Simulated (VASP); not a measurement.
# Co3W (Pm-3m) in VASP: further runs

Co3W is run at these levels: PBEsol; tasks: single point.

All numbers are computed with VASP 6.6.1; they aren't measurements. Logs are shortened: lines on timing, memory, paths and dates and some standing lists are left out, and cuts for length are marked.

## 1. The cell of the first run

It takes space group Pm-3m (No. 221, cubic). The conventional cell has a = 3.494 Å, b = 3.494 Å, c = 3.494 Å, α = 90.00°, β = 90.00°, γ = 90.00°. W (site symmetry m-3m) has 12 Co at 2.47 Å within 3.3 Å. Co (site symmetry 4/mmm) has 4 W at 2.47 Å and 8 Co at 2.47 Å within 3.3 Å.

## 2. Single point, PBEsol, collinear spin, ferromagnetic start (10.66 Å³/atom)

The input, INCAR:

```
PREC = Accurate
ENCUT = 520
EDIFF = 1E-6
ISMEAR = -1
SIGMA = 0.05
LREAL = F
LASPH = T
NELM = 150
ALGO = Fast
ISIF = 2
LWAVE = F
LCHARG = F
ISPIN = 2
MAGMOM = 0 2 2 2
LORBIT = 11
LMAXMIX = 4
GGA = PS
NBANDS = 32
```

The input, KPOINTS:

```
regular mesh
0
Gamma
  8 8 8
```

The input, POSCAR:

```
Co3W
1.0
    3.4940592489      0.0000000000      0.0000000000
    0.0000000000      3.4940592489      0.0000000000
    0.0000000000      0.0000000000      3.4940592489
W Co
1 3
Direct
    0.0000000000      0.0000000000      0.0000000000
    0.0000000000      0.5000000000      0.5000000000
    0.5000000000      0.0000000000      0.5000000000
    0.5000000000      0.5000000000      0.0000000000
```

Potentials or basis: VASP PAW PBE potentials, release 64 (W_sv, Co).

Run with:

```
cat potpaw_PBE.64/W_sv/POTCAR potpaw_PBE.64/Co/POTCAR > POTCAR
mpirun -np 1 vasp_std > vasp.out
```

OUTCAR:

```text
PREC = Accurate
   ENCUT = 520
   EDIFF = 1E-6
   ISMEAR = -1
   LREAL = F
   LASPH = T
   NELM = 150
   ISIF = 2
   ISPIN = 2
   LORBIT = 11
   GGA = PS

 ion  position               nearest neighbor table
   1  0.000  0.000  0.000-   2 2.47   3 2.47   4 2.47   2 2.47   3 2.47   2 2.47   4 2.47   2 2.47
                             3 2.47   4 2.47   3 2.47   4 2.47
   2  0.000  0.500  0.500-   1 2.47   3 2.47   4 2.47   1 2.47   4 2.47   1 2.47   3 2.47   1 2.47
                             3 2.47   4 2.47   4 2.47   3 2.47
   3  0.500  0.000  0.500-   1 2.47   2 2.47   4 2.47   1 2.47   4 2.47   2 2.47   4 2.47   4 2.47
                             1 2.47   2 2.47   1 2.47   2 2.47
   4  0.500  0.500  0.000-   1 2.47   2 2.47   3 2.47   2 2.47   3 2.47   1 2.47   3 2.47   3 2.47
                             1 2.47   2 2.47   2 2.47   1 2.47

  LATTYP: Found a simple cubic cell.
 ALAT       =     3.4940592489

  Lattice vectors:

 A1 = (   3.4940592489,   0.0000000000,   0.0000000000)
 A2 = (   0.0000000000,   3.4940592489,   0.0000000000)
 A3 = (   0.0000000000,   0.0000000000,   3.4940592489)

Analysis of symmetry for initial positions (statically):
=====================================================================
 Subroutine PRICEL returns:
 Original cell was already a primitive cell.

 Routine SETGRP: Setting up the symmetry group for a
 simple cubic supercell.

 Subroutine GETGRP returns: Found 48 space group operations
 (whereof 48 operations were pure point group operations)
 out of a pool of 48 trial point group operations.

The static configuration has the point symmetry O_h .

Analysis of symmetry for dynamics (positions and initial velocities):
=====================================================================
 Subroutine PRICEL returns:
 Original cell was already a primitive cell.

 Routine SETGRP: Setting up the symmetry group for a
 simple cubic supercell.

 Subroutine GETGRP returns: Found 48 space group operations
 (whereof 48 operations were pure point group operations)
 out of a pool of 48 trial point group operations.

The dynamic configuration has the point symmetry O_h .

Analysis of structural, dynamic, and magnetic symmetry:
=====================================================================
 Subroutine PRICEL returns:
 Original cell was already a primitive cell.

 Routine SETGRP: Setting up the symmetry group for a
 simple cubic supercell.

 Subroutine GETGRP returns: Found 48 space group operations
 (whereof 48 operations were pure point group operations)
 out of a pool of 48 trial point group operations.

The overall configuration has the point symmetry O_h .

 Subroutine INISYM returns: Found 48 space group operations
[... 126 lines left out ...]
   GGA     = PS    functional components
   LHFCALC =     F    Hartree Fock is set to
   AEXX    =    0.0000 exact exchange contribution
   IVDW    =     0    specifies the selected vdW correction
   LEPSILON=     F    determine dielectric tensor
   LRPA    =     F    only Hartree local field effects (RPA)
 spin polarized calculation
 RMM-DIIS sequential band-by-band and
  energy-cutoff  :      520.00
  volume of cell :       42.66
 maximum number of plane-waves:      1189
 NGX is ok and might be reduce to    28
   NGX = 13   NGY = 13   NGZ = 13

 number of electron      40.9999961 magnetization       0.2797150

 Free energy of the ion-electron system (eV)
  ---------------------------------------------------
  ext. energy  EPLUGINS =         0.00000000
  ---------------------------------------------------
  free energy    TOTEN  =       -37.31107261 eV

  energy without entropy =      -37.28128804  energy(sigma->0) =      -37.29618033

 E-fermi :  12.4198     XC(G=0): -14.4008

 val. band max:       12.4135516837   @ k =   0.2500   0.2500   0.1250
 cond. band min:      12.4335680737   @ k =   0.1250   0.0000   0.0000
 fundamental gap:      0.0200163901
 Fermi energy:        12.4198083640

 spin component 1

 k-point     1 :       0.0000    0.0000    0.0000
  band No.  band energies     occupation
      1     -61.9430      1.00000
      2     -26.1787      1.00000
      3     -26.1787      1.00000
      4     -26.1787      1.00000
      5       2.4691      1.00000
      6       5.8905      1.00000
[... 829 lines left out ...]
     31      24.8161      0.00000
     32      26.1476      0.00000

 [... further k-points ...]

 spin component 2

 k-point     1 :       0.0000    0.0000    0.0000
  band No.  band energies     occupation
      1     -61.9591      1.00000
      2     -26.2001      1.00000
      3     -26.2001      1.00000
      4     -26.2001      1.00000
      5       2.4627      1.00000
      6       5.9119      1.00000
[... 829 lines left out ...]
     31      24.8485      0.00000
     32      26.1564      0.00000

 [... further k-points ...]
[... 5 lines left out ...]
  --------------------------------------------------------------------------------------
  -------------------------------------------------------------------------------------
  Total        4.2797018      4.2797018      4.2797018      0.0000000     -0.0000000      0.0000000
  in kB      160.7434533    160.7434533    160.7434533      0.0000000     -0.0000000      0.0000000
  external PRESSURE =     160.7434533 kB  Pullay stress =       0.0000000 kB

 VOLUME and BASIS-vectors are now :
 -----------------------------------------------------------------------------
  energy-cutoff  :      520.00
  volume of cell :       42.66
      direct lattice vectors                 reciprocal lattice vectors
     3.494059249  0.000000000  0.000000000     0.286200070  0.000000000  0.000000000
     0.000000000  3.494059249  0.000000000     0.000000000  0.286200070  0.000000000
     0.000000000  0.000000000  3.494059249     0.000000000  0.000000000  0.286200070

 POSITION                                       TOTAL-FORCE (eV/Angst)
 -----------------------------------------------------------------------------------
      0.00000      0.00000      0.00000         0.000000      0.000000      0.000000
      0.00000      1.74703      1.74703         0.000000      0.000000      0.000000
      1.74703      0.00000      1.74703         0.000000      0.000000      0.000000
      1.74703      1.74703      0.00000         0.000000      0.000000      0.000000
 -----------------------------------------------------------------------------------
    total drift:                                0.000000      0.000000      0.000000

  FREE ENERGIE OF THE ION-ELECTRON SYSTEM (eV)
  ---------------------------------------------------
  free  energy   TOTEN  =       -37.3110726118 eV

  energy  without entropy=      -37.2812880433  energy(sigma->0) =      -37.29618033

 total charge

# of ion       s       p       d       tot
------------------------------------------
    1        2.470   6.375   3.389  12.233
    2        0.547   0.666   7.437   8.650
    3        0.547   0.666   7.437   8.650
    4        0.547   0.666   7.437   8.650
--------------------------------------------------
tot          4.110   8.374  25.700  38.185

 magnetization (x)

# of ion       s       p       d       tot
------------------------------------------
    1       -0.001  -0.004  -0.033  -0.039
    2       -0.001  -0.004   0.113   0.108
    3       -0.001  -0.004   0.113   0.108
    4       -0.001  -0.004   0.113   0.108
--------------------------------------------------
tot         -0.005  -0.016   0.305   0.284
```

It took 79 s on 1 thread of AMD EPYC 9R14 (Zen 4), shared host; peak memory 0.19 GiB.

What came out:

```yaml
Free_energy: -37.3111 eV
Pressure: 16.1 GPa
Net_moment: 0.28 μB per cell
Site_moments: W -0.04; Co +0.11 μB
Valence_electrons_inside_the_program's_atomic_spheres: W 12.23; Co 8.65
```

Levels at points of the mesh, in eV from the Fermi level:
Spin up:
```
           k point  band 18  band 19  band 20  band 21  band 22  band 23  band 24  band 25
(0.00, 0.00, 0.00)     0.29     0.29     0.29     2.05     2.05     2.88     2.88     2.88
(0.50, 0.00, 0.00)    -1.24    -1.18    -0.37    -0.05    -0.05     0.30     1.11     1.30
(0.50, 0.50, 0.00)    -1.36    -1.36    -1.15    -0.87     0.65     0.65     1.10     1.87
(0.50, 0.50, 0.50)     0.02     0.02     0.02     0.25     0.25     0.25     1.70     1.70
```
Spin down:
```tsv
k point	band 16	band 17	band 18	band 19	band 20	band 21	band 22	band 23	band 24	band 25
(0.00, 0.00, 0.00)	-0.51	0.06	0.46	0.46	0.46	2.10	2.10	2.88	2.88	2.88
(0.50, 0.00, 0.00)	-1.26	-1.12	-1.12	-1.08	-0.28	0.02	0.02	0.46	1.18	1.29
(0.50, 0.50, 0.00)	-2.58	-1.48	-1.28	-1.28	-1.06	-0.71	0.71	0.71	1.08	1.98
(0.50, 0.50, 0.50)	-2.01	-0.67	0.17	0.17	0.17	0.24	0.24	0.24	1.79	1.79
```

Caveat: the cell stands under pressure; the PAW data sets were made with another functional, which shifts forces and pressure a little; spin-orbit coupling is left out, which moves the levels of the heavy elements.

## 3. Single point, PBEsol, collinear spin, ferromagnetic start (10.89 Å³/atom)

This run uses another cell than the first one, of 10.89 Å³/atom.

The input, INCAR:

```
SYSTEM = Co3W
PREC = Accurate
ENCUT = 520
EDIFF = 1E-6
ISMEAR = -1
SIGMA = 0.05
LREAL = .FALSE.
LASPH = .TRUE.
NELM = 150
ALGO = Normal
ISIF = 2
LWAVE = .FALSE.
LCHARG = .TRUE.
ISPIN = 2
MAGMOM = 0 2 2 2
LORBIT = 11
LMAXMIX = 4
GGA = PS
LELF = .TRUE.
LVHAR = .TRUE.
NBANDS = 32
```

The input, KPOINTS:

```
Automatic mesh
0
G
  8 8 8
  0 0 0
```

The input, POSCAR:

```
Co3W
1.0
    3.5186661107      0.0000000000      0.0000000000
    0.0000000000      3.5186661107      0.0000000000
    0.0000000000      0.0000000000      3.5186661107
W Co
1 3
Direct
    0.0000000000      0.0000000000      0.0000000000
    0.0000000000      0.5000000000      0.5000000000
    0.5000000000      0.0000000000      0.5000000000
    0.5000000000      0.5000000000      0.0000000000
```

Potentials or basis: VASP PAW PBE potentials, release 64 (W_sv, Co).

Run with:

```
cat potpaw_PBE.64/W_sv/POTCAR potpaw_PBE.64/Co/POTCAR > POTCAR
mpirun -np 1 vasp_std > vasp.out
```

OUTCAR:

```text
SYSTEM = Co3W
   PREC = Accurate
   ENCUT = 520
   EDIFF = 1E-6
   ISMEAR = -1
   LREAL = .FALSE.
   LASPH = .TRUE.
   NELM = 150
   ISIF = 2
   ISPIN = 2
   LORBIT = 11
   GGA = PS

 ion  position               nearest neighbor table
   1  0.000  0.000  0.000-   2 2.49   3 2.49   4 2.49   2 2.49   3 2.49   2 2.49   4 2.49   2 2.49
                             3 2.49   4 2.49   3 2.49   4 2.49
   2  0.000  0.500  0.500-   1 2.49   3 2.49   4 2.49   1 2.49   4 2.49   1 2.49   3 2.49   1 2.49
                             3 2.49   4 2.49   4 2.49   3 2.49
   3  0.500  0.000  0.500-   1 2.49   2 2.49   4 2.49   1 2.49   4 2.49   2 2.49   4 2.49   4 2.49
                             1 2.49   2 2.49   1 2.49   2 2.49
   4  0.500  0.500  0.000-   1 2.49   2 2.49   3 2.49   2 2.49   3 2.49   1 2.49   3 2.49   3 2.49
                             1 2.49   2 2.49   2 2.49   1 2.49

  LATTYP: Found a simple cubic cell.
 ALAT       =     3.5186661107

  Lattice vectors:

 A1 = (   3.5186661107,   0.0000000000,   0.0000000000)
 A2 = (   0.0000000000,   3.5186661107,   0.0000000000)
 A3 = (   0.0000000000,   0.0000000000,   3.5186661107)

Analysis of symmetry for initial positions (statically):
=====================================================================
 Subroutine PRICEL returns:
 Original cell was already a primitive cell.

[... 1887 lines left out ...]
  -------------------------------------------------------------------------------------
  Total        2.2929742      2.2929742      2.2929742     -0.0000000      0.0000000      0.0000000
  in kB       84.3287348     84.3287348     84.3287348     -0.0000000      0.0000000      0.0000000
  external PRESSURE =      84.3287348 kB  Pullay stress =       0.0000000 kB

 VOLUME and BASIS-vectors are now :
 -----------------------------------------------------------------------------
  energy-cutoff  :      520.00
  volume of cell :       43.56
      direct lattice vectors                 reciprocal lattice vectors
     3.518666111  0.000000000  0.000000000     0.284198605  0.000000000  0.000000000
     0.000000000  3.518666111  0.000000000     0.000000000  0.284198605  0.000000000
     0.000000000  0.000000000  3.518666111     0.000000000  0.000000000  0.284198605

 POSITION                                       TOTAL-FORCE (eV/Angst)
 -----------------------------------------------------------------------------------
      0.00000      0.00000      0.00000         0.000000      0.000000      0.000000
      0.00000      1.75933      1.75933         0.000000      0.000000      0.000000
      1.75933      0.00000      1.75933         0.000000      0.000000      0.000000
      1.75933      1.75933      0.00000         0.000000      0.000000      0.000000
 -----------------------------------------------------------------------------------
    total drift:                                0.000000      0.000000      0.000000

  FREE ENERGIE OF THE ION-ELECTRON SYSTEM (eV)
  ---------------------------------------------------
  free  energy   TOTEN  =       -37.3800209386 eV

  energy  without entropy=      -37.3516912507  energy(sigma->0) =      -37.36585609

 total charge

# of ion       s       p       d       tot
------------------------------------------
    1        2.463   6.362   3.356  12.181
    2        0.536   0.644   7.416   8.596
    3        0.536   0.644   7.416   8.596
    4        0.536   0.644   7.416   8.596
--------------------------------------------------
tot          4.071   8.294  25.604  37.969

 magnetization (x)

# of ion       s       p       d       tot
------------------------------------------
    1       -0.002  -0.006  -0.051  -0.059
    2       -0.002  -0.006   0.166   0.158
    3       -0.002  -0.006   0.166   0.158
    4       -0.002  -0.006   0.166   0.158
--------------------------------------------------
tot         -0.007  -0.024   0.447   0.416
```

Wall time 99 s (1 thread of AMD EPYC 9R14 (Zen 4), shared host); peak memory 0.19 GiB.

What came out:

| Quantity | Value |
| --- | --- |
| Free energy | -37.3800 eV |
| Pressure | 8.4 GPa |
| Net moment | 0.40 μB per cell |
| Site moments | W -0.06; Co +0.16 μB |
| Valence electrons inside the program's atomic spheres | W 12.18; Co 8.60 |

Caveat: the cell stands under pressure; the PAW data sets were made with another functional, which shifts forces and pressure a little; spin-orbit coupling is left out, which moves the levels of the heavy elements.

(Continued in part 2 of 2.)
